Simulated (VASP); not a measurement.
Wanted: the native input for a VASP 6.6.1 run.

```yaml
Task: single point
Functional: PBE
Potentials_or_basis: VASP PAW PBE potentials, release 64 (Ca_sv, Cl, F)
Cutoff: 520 eV
k_mesh: 2 × 2 × 2
Occupations: gaussian, width 0.1 eV
Spin: no spin polarisation
Dipole_correction: no
Further_INCAR_settings: LREAL = Auto; ALGO = Fast; EDIFF = 1e-06; NBANDS = 110
```

The structure of Ca8Cl8F7 (a cell with a defect) lies in POSCAR:

```
Ca8Cl8F7
1.0
    7.8919660000      0.0000000000      0.0000000000
    0.0000000000      7.8919660000      0.0000000000
    0.0000000000      0.0000000000      6.9090170000
Ca Cl F
8 8 7
Direct
    0.1162413776      0.1223831932      0.2034360315
    0.3771048938      0.3832525381      0.7962954788
    0.1260470458      0.6266420813      0.1852748372
    0.3620524974      0.8626292865      0.7781132974
    0.6368628552      0.1374335622      0.2216143049
    0.8728490467      0.3734301440      0.8144566731
    0.6217955070      0.6168137318      0.2034465974
    0.8826746086      0.8776800356      0.7962856366
    0.1275455317      0.1284278214      0.6490767066
    0.3710634334      0.3719335588      0.3506453957
    0.1170739965      0.6176549671      0.6489568632
    0.3663557344      0.8669389858      0.3641722115
    0.6325395979      0.1331170205      0.6355621936
    0.8818246303      0.3824132035      0.3507758050
    0.6278444433      0.6281357522      0.6490865488
    0.8713511944      0.8716371814      0.3506398957
    0.4994460189      0.0000312977     -0.0001259224
    0.1298396369      0.3696404673     -0.0001320014
    0.3784911136      0.6274417553     -0.0031338756
    0.1268647128      0.8790833615     -0.0031402441
    0.8720410098      0.1209893707      0.0028672675
    0.6204053591      0.3726231208      0.0028620569
    0.8690627912      0.6304241554     -0.0001369225
```

One way to write it, as run:

INCAR

```
SYSTEM = Ca8Cl8F7
PREC = Accurate ; ENCUT = 520
EDIFF = 1E-6 ; ISMEAR = 0
SIGMA = 0.1 ; LREAL = Auto
LASPH = .True. ; NELM = 100
ALGO = Fast ; ISIF = 2
LWAVE = .False. ; LCHARG = .False.
GGA = PE ; NBANDS = 110
```

KPOINTS

```
Automatic mesh
0
Gamma
  2 2 2
  0 0 0
```

Potentials or basis: VASP PAW PBE potentials, release 64 (Ca_sv, Cl, F).

The run is started by

```bash
$ cat potpaw_PBE.64/Ca_sv/POTCAR potpaw_PBE.64/Cl/POTCAR potpaw_PBE.64/F/POTCAR > POTCAR
$ mpirun -np 1 vasp_std > vasp.out
```

It gave:

| Quantity | Value |
| --- | --- |
| Pressure | 0.1 GPa |
| Largest force | 0.056 eV/Å |
| Band gap on the k mesh | none (metal or under the smearing width) |

Caveat: the k mesh is coarse (spacing up to 0.45 Å⁻¹), so the values aren't converged; an odd number of electrons without spin polarisation forces a metal; a magnetic or distorted state may lie lower.

Wall time 20 min on 1 thread of Intel(R) Xeon(R) Platinum 8259CL CPU @ 2.50GHz (Skylake/Cascade Lake), with other jobs on the host, peak memory 0.59 GiB.
